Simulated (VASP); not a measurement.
Level of theory: PBE GGA with D3 dispersion (Becke-Johnson damping), VASP's PBE PAW potentials (set 64) (plane waves; VASP). For the first row: Settings: 520 eV cut-off, 13×13×9 Γ-centred mesh, first-order Methfessel-Paxton smearing of 0.10 eV, potentials Ti_sv Al.

```
system       energy (eV/atom)
-----------  ----------------
TiAl (L1_0)           -6.6875
Ti (hcp)              -8.4559
Al (fcc)              -4.0960
```

The references are the elements' solids at the same level; no temperature or zero-point terms are added.

Problem. What is the formation energy per atom of TiAl?

Solution. The references average (1×(-8.4559) + 1×(-4.0960))/2 = -6.2759 eV, so the formation energy is -6.6875 − (-6.2759) = -0.412 eV/atom. Measured: -0.380 eV/atom (as given by Rajendra R. Zope et al., Physical review. B, Condensed matter (2003), arXiv:cond-mat/0306298).
